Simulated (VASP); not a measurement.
# NiRh (R-3m) in VASP: notebook

NiRh is run at these levels: PBEsol; tasks: single point.

All numbers are computed with VASP 6.6.1; they aren't measurements. Logs are shortened: lines on timing, memory, paths and dates and some standing lists are left out, and cuts for length are marked.

## 1. The cell of the first run

Symmetry: R-3m, No. 166, trigonal system. Conventional cell: a = 2.628 Å, b = 2.628 Å, c = 12.335 Å, α = 90.00°, β = 90.00°, γ = 120.00°. Ni (site symmetry -3m) has 6 Rh at 2.56 Å and 6 Ni at 2.63 Å within 3.4 Å. Within 3.4 Å of Rh (site symmetry -3m) lie 6 Ni at 2.56 Å and 6 Rh at 2.63 Å.

## 2. Single point, PBEsol, collinear spin, ferromagnetic start

File INCAR:

```
  PREC = Accurate
  ENCUT = 520
  EDIFF = 1E-6
  ISMEAR = -1
  SIGMA = 0.05
  LREAL = False
  LASPH = True
  NELM = 150
  ALGO = Normal
  ISIF = 2
  LWAVE = False
  LCHARG = False
  ISPIN = 2
  MAGMOM = 0.275 0.115
  LORBIT = 11
  NUPDOWN = 0.39
  LMAXMIX = 4
  GGA = PS
  NBANDS = 24
```

File KPOINTS:

```
Automatic mesh
0
Gamma
  15 15 15
```

File POSCAR:

```
NiRh
1.0
    1.3141283400      0.7587123509      4.1117064147
   -1.3141283400      0.7587123509      4.1117064147
    0.0000000000     -1.5174247017      4.1117064147
Ni Rh
1 1
Direct
    0.0000000000      0.0000000000      0.0000000000
    0.5000000000      0.5000000000      0.5000000000
```

Potentials or basis: VASP PAW PBE potentials, release 64 (Ni, Rh_pv).

Command:

```
$ cat potpaw_PBE.64/Ni/POTCAR potpaw_PBE.64/Rh_pv/POTCAR > POTCAR
$ mpirun -np 1 vasp_std > vasp.out
```

OUTCAR:

```text
PREC = Accurate
   ENCUT = 520
   EDIFF = 1E-6
   ISMEAR = -1
   LREAL = False
   LASPH = True
   NELM = 150
   ISIF = 2
   ISPIN = 2
   LORBIT = 11
   NUPDOWN = 0.39
   GGA = PS

 ion  position               nearest neighbor table
   1  0.000  0.000  0.000-   2 2.56   2 2.56   2 2.56   2 2.56   2 2.56   2 2.56
   2  0.500  0.500  0.500-   1 2.56   1 2.56   1 2.56   1 2.56   1 2.56   1 2.56

  LATTYP: Found a trigonal (rhomboedric) cell.
 ALAT       =     4.3827739351
 COS(alpha) =     0.8201926594

  Lattice vectors:

 A1 = (   1.3141283400,   0.7587123509,   4.1117064147)
 A2 = (  -1.3141283400,   0.7587123509,   4.1117064147)
 A3 = (   0.0000000000,  -1.5174247017,   4.1117064147)

Analysis of symmetry for initial positions (statically):
=====================================================================
 Subroutine PRICEL returns:
 Original cell was already a primitive cell.

 Routine SETGRP: Setting up the symmetry group for a
 trigonal (rhombohedral) supercell.

 Subroutine GETGRP returns: Found 12 space group operations
 (whereof 12 operations were pure point group operations)
 out of a pool of 12 trial point group operations.

The static configuration has the point symmetry D_3d.

Analysis of symmetry for dynamics (positions and initial velocities):
=====================================================================
 Subroutine PRICEL returns:
 Original cell was already a primitive cell.

 Routine SETGRP: Setting up the symmetry group for a
 trigonal (rhombohedral) supercell.

 Subroutine GETGRP returns: Found 12 space group operations
 (whereof 12 operations were pure point group operations)
 out of a pool of 12 trial point group operations.

The dynamic configuration has the point symmetry D_3d.

Analysis of structural, dynamic, and magnetic symmetry:
=====================================================================
 Subroutine PRICEL returns:
 Original cell was already a primitive cell.

 Routine SETGRP: Setting up the symmetry group for a
 trigonal (rhombohedral) supercell.

 Subroutine GETGRP returns: Found 12 space group operations
 (whereof 12 operations were pure point group operations)
 out of a pool of 12 trial point group operations.

The overall configuration has the point symmetry D_3d.

 Subroutine INISYM returns: Found 12 space group operations
 (whereof 12 operations are pure point group operations),
 and found     1 'primitive' translations

----------------------------------------------------------------------------------------

                                     Primitive cell

  volume of cell :      24.5973

  direct lattice vectors                    reciprocal lattice vectors
     1.314128340  0.758712351  4.111706415     0.380480342  0.219670428  0.081069342
    -1.314128340  0.758712351  4.111706415    -0.380480342  0.219670428  0.081069342
     0.000000000 -1.517424702  4.111706415     0.000000000 -0.439340856  0.081069342

  length of vectors
     4.382773935  4.382773935  4.382773935     0.446757905  0.446757905  0.446757905

  position of ions in fractional coordinates (direct lattice)
     0.000000000  0.000000000  0.000000000
     0.500000000  0.500000000  0.500000000

  ion indices of the primitive-cell ions
   primitive index   ion index
                 1           1
                 2           2

----------------------------------------------------------------------------------------

 KPOINTS: Automatic mesh

Automatic generation of k-mesh.
 Grid dimensions read from file:
 generate k-points for:   15   15   15

 Generating k-lattice:

  Cartesian coordinates                     Fractional coordinates (reciprocal lattice)
     0.025365356  0.014644695  0.005404623     0.066666667  0.000000000 -0.000000000
    -0.025365356  0.014644695  0.005404623     0.000000000  0.066666667 -0.000000000
     0.000000000 -0.029289390  0.005404623     0.000000000  0.000000000  0.066666667

  Length of vectors
     0.029783860  0.029783860  0.029783860

  Shift w.r.t. Gamma in fractional coordinates (k-lattice)
     0.000000000  0.000000000  0.000000000

 Subroutine IBZKPT returns following result:
 ===========================================

 Found    344 irreducible k-points:

 Following reciprocal coordinates:
            Coordinates               Weight
  0.000000  0.000000  0.000000      1.000000
  0.066667 -0.000000  0.000000      6.000000
  0.133333  0.000000  0.000000      6.000000
  0.200000  0.000000  0.000000      6.000000
  0.266667  0.000000  0.000000      6.000000
  0.333333  0.000000  0.000000      6.000000
[... 16 lines left out ...]
  0.133333  0.133333  0.000000      6.000000
  0.200000  0.133333 -0.000000     12.000000
 [... further k-points ...]
   k-points           NKPTS =    344   k-points in BZ     NKDIM =    344   number of bands    NBANDS=     24
   number of dos      NEDOS =    301   number of ions     NIONS =      2
   total plane-waves  NPLWV =  46656
   dimension x,y,z NGX =    36 NGY =   36 NGZ =   36
   dimension x,y,z NGXF=    72 NGYF=   72 NGZF=   72
   ions per type =               1   1
   NGX,Y,Z   is equivalent  to a cutoff of  13.66, 13.66, 13.66 a.u.
   NGXF,Y,Z  is equivalent  to a cutoff of  27.31, 27.31, 27.31 a.u.
 SYSTEM =  unknown system
   PREC   = accura    normal or accurate (medium, high low for compatibility)
   ISTART =      0    job   : 0-new  1-cont  2-samecut
   ICHARG =      2    charge: 1-file 2-atom 10-const
   ISPIN  =      2    spin polarized calculation?
   LNONCOLLINEAR =      F non collinear calculations
   LSORBIT =      F    spin-orbit coupling
   LASPH  =      T    aspherical Exc in radial PAW
   ENCUT  =  520.0 eV  38.22 Ry    6.18 a.u.   8.15  8.15  8.15*2*pi/ulx,y,z
   NELM   =    150;   NELMIN=  2; NELMDL= -5     # of ELM steps
   EDIFF  = 0.1E-05   stopping-criterion for ELM
   LREAL  =      F    real-space projection
   EDIFFG = 0.1E-04   stopping-criterion for IOM
   NSW    =      0    number of steps for IOM
   IBRION =     -1    ionic relax: 0-MD 1-quasi-New 2-CG
   NFREE  =      0    steps in history (QN), initial steepest desc. (CG)
   ISIF   =      2    stress and relaxation
   ISYM   =      2    0-nonsym 1-usesym 2-fastsym
   POTIM  = 0.5000    time-step for ionic-motion
   TEBEG  =    0.0;   TEEND  =   0.0 temperature during run
   PSTRESS=    0.0 pullay stress
   NELECT =      25.0000    total number of electrons
   NUPDOWN=       0.3900    fix difference up-down
   EMIN   =  10.00;   EMAX   =-10.00  energy-range for DOS
   EFERMI =   0.00;   METHOD = LEGACY
   ISMEAR =    -1;   SIGMA  =   0.05  broadening in eV -4-tet -1-fermi 0-gaus
   EFERMI_NEDOS =   21; number of points for ismear=-14 and -15
   IALGO  =     38    algorithm
   IMIX   =      4    mixing-type and parameters
     AMIX     =   0.40;   BMIX     =  1.00
     AMIX_MAG =   1.60;   BMIX_MAG =  1.00
  volume/ion in A,a.u.               =      12.30        83.00
  Fermi-wavevector in a.u.,A,eV,Ry     =   1.645983  3.110457 36.861731  2.709261
  Thomas-Fermi vector in A             =   2.735688
   LORBIT       =     11    0 simple, 1 ext, 2 COOP (PROOUT), +10 PAW based schemes
   GGA     = PS    functional components
   LHFCALC =     F    Hartree Fock is set to
   AEXX    =    0.0000 exact exchange contribution
   IVDW    =     0    specifies the selected vdW correction
   LEPSILON=     F    determine dielectric tensor
   LRPA    =     F    only Hartree local field effects (RPA)
 spin polarized calculation
  energy-cutoff  :      520.00
  volume of cell :       24.60
 maximum number of plane-waves:       675
 NGX is ok and might be reduce to    36
   NGX = 17   NGY = 17   NGZ = 17

 number of electron      25.0000005 magnetization       0.3900000

 Free energy of the ion-electron system (eV)
  ---------------------------------------------------
  ext. energy  EPLUGINS =         0.00000000
  ---------------------------------------------------
  free energy    TOTEN  =       -14.14350626 eV

  energy without entropy =      -14.11020795  energy(sigma->0) =      -14.12685710

 E-fermi :  10.5629     XC(G=0): -13.8651

 val. band max:       10.5613453805   @ k =   0.4667   0.4667   0.3333
 cond. band min:      10.5591566456   @ k =   0.3333   0.3333   0.2667
 fundamental gap:     -0.0021887349
 Fermi energy:        10.5554690421

 spin component 1

 k-point     1 :       0.0000    0.0000    0.0000
  band No.  band energies     occupation
      1     -36.0453      1.00000
      2     -35.7366      1.00000
      3     -35.7366      1.00000
      4       2.1248      1.00000
      5       4.8918      1.00000
      6       7.4681      1.00000
[... 16 lines left out ...]
     23      35.3848      0.00000
     24      36.7509      0.00000

 k-point     2 :       0.0667   -0.0000    0.0000
  band No.  band energies     occupation
      1     -36.0411      1.00000
      2     -35.7681      1.00000
      3     -35.7440      1.00000
      4       2.2830      1.00000
      5       5.0144      1.00000
      6       7.3789      1.00000
[... 586 lines left out ...]
 k-point    24 :       0.2000    0.1333   -0.0000
  band No.  band energies     occupation
      1     -36.0183      1.00000
      2     -35.9330      1.00000
      3     -35.7877      1.00000
      4       3.2476      1.00000
      5       5.6198      1.00000
      6       6.9961      1.00000
[... 16 lines left out ...]
     23      34.3367      0.00000
     24      35.9603      0.00000

 [... further k-points ...]

 spin component 2

 k-point     1 :       0.0000    0.0000    0.0000
  band No.  band energies     occupation
      1     -35.9339      1.00000
      2     -35.6451      1.00000
      3     -35.6451      1.00000
      4       2.1346      1.00000
      5       4.9656      1.00000
      6       7.5628      1.00000
[... 16 lines left out ...]
     23      35.3977      0.00000
     24      36.7403      0.00000

 k-point     2 :       0.0667   -0.0000    0.0000
  band No.  band energies     occupation
      1     -35.9296      1.00000
      2     -35.6767      1.00000
      3     -35.6525      1.00000
      4       2.2929      1.00000
      5       5.0892      1.00000
      6       7.4712      1.00000
[... 586 lines left out ...]
 k-point    24 :       0.2000    0.1333   -0.0000
  band No.  band energies     occupation
      1     -35.9068      1.00000
      2     -35.8421      1.00000
      3     -35.6964      1.00000
      4       3.2593      1.00000
      5       5.6993      1.00000
      6       7.0786      1.00000
[... 16 lines left out ...]
     23      34.3616      0.00000
     24      35.9787      0.00000

 [... further k-points ...]
[... 5 lines left out ...]
  --------------------------------------------------------------------------------------
  -------------------------------------------------------------------------------------
  Total       -0.6113378     -0.6113378     -0.3118651     -0.0000000     -0.0000000      0.0000000
  in kB      -39.8202126    -39.8202126    -20.3137045     -0.0000000     -0.0000000      0.0000000
  external PRESSURE =     -33.3180432 kB  Pullay stress =       0.0000000 kB

 VOLUME and BASIS-vectors are now :
 -----------------------------------------------------------------------------
  energy-cutoff  :      520.00
  volume of cell :       24.60
      direct lattice vectors                 reciprocal lattice vectors
     1.314128340  0.758712351  4.111706415     0.380480342  0.219670428  0.081069342
    -1.314128340  0.758712351  4.111706415    -0.380480342  0.219670428  0.081069342
     0.000000000 -1.517424702  4.111706415     0.000000000 -0.439340856  0.081069342

 POSITION                                       TOTAL-FORCE (eV/Angst)
 -----------------------------------------------------------------------------------
      0.00000      0.00000      0.00000        -0.000000     -0.000000      0.000000
      0.00000      0.00000      6.16756         0.000000      0.000000     -0.000000
 -----------------------------------------------------------------------------------
    total drift:                                0.000000     -0.000000      0.000000

  FREE ENERGIE OF THE ION-ELECTRON SYSTEM (eV)
  ---------------------------------------------------
  free  energy   TOTEN  =       -14.1435062555 eV

  energy  without entropy=      -14.1102079508  energy(sigma->0) =      -14.12685710

 total charge

# of ion       s       p       d       tot
------------------------------------------
    1        0.476   0.482   8.309   9.267
    2        0.434   6.321   7.101  13.857
--------------------------------------------------
tot          0.910   6.804  15.410  23.124

 magnetization (x)

# of ion       s       p       d       tot
------------------------------------------
    1       -0.001  -0.005   0.283   0.277
    2       -0.001  -0.003   0.122   0.118
--------------------------------------------------
tot         -0.002  -0.007   0.405   0.395
```

Run time: 21 min. Hardware: 1 thread of AMD EPYC 9R45 (Zen 5), shared host; peak memory 0.45 GiB.

What came out:

```
Free energy                                           : -14.1435 eV
Pressure                                              : -3.3 GPa
Net moment                                            : 0.39 μB per cell
Site moments                                          : Ni +0.28; Rh +0.12 μB
Valence electrons inside the program's atomic spheres : Ni 9.27; Rh 13.86
```

Caveat: the PAW data sets were made with another functional, which shifts forces and pressure a little; the total moment is fixed, so each spin has its own Fermi level.

## 3. Single point, PBEsol, collinear spin, ferromagnetic start

File INCAR:

```
ALGO = Normal
EDIFF = 1E-6
ENCUT = 520
GGA = PS
ISIF = 2
ISMEAR = -1
ISPIN = 2
LASPH = T
LCHARG = F
LMAXMIX = 4
LORBIT = 11
LREAL = F
LWAVE = F
MAGMOM = 0.416 0.174
NBANDS = 24
NELM = 150
NUPDOWN = 0.59
PREC = Accurate
SIGMA = 0.05
```

File KPOINTS:

```
k-points
0
Gamma
  15 15 15
```

POSCAR is that of step 2.

Potentials or basis: VASP PAW PBE potentials, release 64 (Ni, Rh_pv).

Command:

```
$ cat potpaw_PBE.64/Ni/POTCAR potpaw_PBE.64/Rh_pv/POTCAR > POTCAR
$ mpirun -np 1 vasp_std > vasp.out
```

OUTCAR:

```text
EDIFF = 1E-6
   ENCUT = 520
   GGA = PS
   ISIF = 2
   ISMEAR = -1
   ISPIN = 2
   LASPH = T
   LORBIT = 11
   LREAL = F
   NELM = 150
   NUPDOWN = 0.59
   PREC = Accurate

 ion  position               nearest neighbor table
   1  0.000  0.000  0.000-   2 2.56   2 2.56   2 2.56   2 2.56   2 2.56   2 2.56
   2  0.500  0.500  0.500-   1 2.56   1 2.56   1 2.56   1 2.56   1 2.56   1 2.56

  LATTYP: Found a trigonal (rhomboedric) cell.
 ALAT       =     4.3827739351
 COS(alpha) =     0.8201926594

[... 1513 lines left out ...]
  external PRESSURE =     -30.1008388 kB  Pullay stress =       0.0000000 kB

 VOLUME and BASIS-vectors are now :
 -----------------------------------------------------------------------------
  energy-cutoff  :      520.00
  volume of cell :       24.60
      direct lattice vectors                 reciprocal lattice vectors
     1.314128340  0.758712351  4.111706415     0.380480342  0.219670428  0.081069342
    -1.314128340  0.758712351  4.111706415    -0.380480342  0.219670428  0.081069342
     0.000000000 -1.517424702  4.111706415     0.000000000 -0.439340856  0.081069342

 POSITION                                       TOTAL-FORCE (eV/Angst)
 -----------------------------------------------------------------------------------
      0.00000      0.00000      0.00000        -0.000000     -0.000000      0.000000
      0.00000      0.00000      6.16756         0.000000      0.000000     -0.000000
 -----------------------------------------------------------------------------------
    total drift:                                0.000000     -0.000000      0.000000

  FREE ENERGIE OF THE ION-ELECTRON SYSTEM (eV)
  ---------------------------------------------------
  free  energy   TOTEN  =       -14.1445441856 eV

  energy  without entropy=      -14.1104320228  energy(sigma->0) =      -14.12748810

 total charge

# of ion       s       p       d       tot
------------------------------------------
    1        0.477   0.483   8.305   9.265
    2        0.434   6.321   7.103  13.859
--------------------------------------------------
tot          0.911   6.805  15.408  23.123

 magnetization (x)

# of ion       s       p       d       tot
------------------------------------------
    1       -0.001  -0.007   0.422   0.414
    2       -0.001  -0.004   0.189   0.184
--------------------------------------------------
tot         -0.003  -0.011   0.611   0.598
```

OSZICAR:

```text
N       E                     dE             d eps       ncg     rms          rms(c)
DAV:   1     0.195062524944E+03    0.19506E+03   -0.13097E+04 35488   0.132E+03
DAV:   2    -0.895435781284E+01   -0.20402E+03   -0.19451E+03 34520   0.336E+02
DAV:   3    -0.161994720414E+02   -0.72451E+01   -0.71435E+01 41416   0.698E+01
DAV:   4    -0.162818367996E+02   -0.82365E-01   -0.82284E-01 36928   0.714E+00
DAV:   5    -0.162838655732E+02   -0.20288E-02   -0.20284E-02 37128   0.115E+00    0.184E+01
DAV:   6    -0.233047377861E+02   -0.70209E+01   -0.86411E+01 40552   0.106E+02    0.290E+01
DAV:   7    -0.143593601530E+02    0.89454E+01   -0.13418E+01 41488   0.566E+01    0.568E+00
DAV:   8    -0.144546688436E+02   -0.95309E-01   -0.50431E+00 45024   0.247E+01    0.747E+00
DAV:   9    -0.142119766289E+02    0.24269E+00   -0.61884E-01 49080   0.710E+00    0.351E+00
DAV:  10    -0.141443434701E+02    0.67633E-01   -0.31282E-01 42096   0.612E+00    0.549E-01
DAV:  11    -0.141468397399E+02   -0.24963E-02   -0.12153E-02 41400   0.836E-01    0.640E-01
DAV:  12    -0.141453005390E+02    0.15392E-02   -0.23411E-03 42184   0.607E-01    0.383E-01
DAV:  13    -0.141448418422E+02    0.45870E-03   -0.63800E-04 46080   0.300E-01    0.230E-01
DAV:  14    -0.141446462647E+02    0.19558E-03   -0.23695E-04 49616   0.169E-01    0.137E-01
DAV:  15    -0.141445512270E+02    0.95038E-04   -0.20267E-04 45344   0.146E-01    0.512E-02
DAV:  16    -0.141445475058E+02    0.37213E-05   -0.13154E-05 41728   0.259E-02    0.348E-02
DAV:  17    -0.141445443759E+02    0.31299E-05   -0.10809E-05 22424   0.276E-02    0.138E-02
DAV:  18    -0.141445441856E+02    0.19024E-06   -0.18254E-06 16968   0.110E-02
   1 F= -.14144544E+02 E0= -.14127488E+02  d E =-.341122E-01  mag=     0.5900
```

stdout:

```text
POSCAR found type information on POSCAR NiRh
 POSCAR found :  2 types and       2 ions
 scaLAPACK will be used
 -----------------------------------------------------------------------------
|                                                                             |
|                                                                             |
|     You enforced a specific xc type in the INCAR file but a different       |
|     I HOPE YOU KNOW WHAT YOU ARE DOING!                                     |
|                                                                             |
 -----------------------------------------------------------------------------

 LDA part: xc-table for (Slater+PW92), standard interpolation
 POSCAR, INCAR and KPOINTS ok, starting setup
 FFT: planning ... GRIDC
 FFT: planning ... GRID_SOFT
 FFT: planning ... GRID
 WAVECAR not read
 entering main loop
```

It took 12 min on 1 thread of Intel Xeon Platinum 8488C (Sapphire Rapids), shared host; peak memory 0.49 GiB.

What came out:

* Free energy: -14.1445 eV
* Pressure: -3.0 GPa
* Net moment: 0.59 μB per cell
* Site moments: Ni +0.41; Rh +0.18 μB
* Valence electrons inside the program's atomic spheres: Ni 9.27; Rh 13.86

Caveat: the PAW data sets were made with another functional, which shifts forces and pressure a little; the total moment is fixed, so each spin has its own Fermi level.

(Continued in part 2 of 3.)
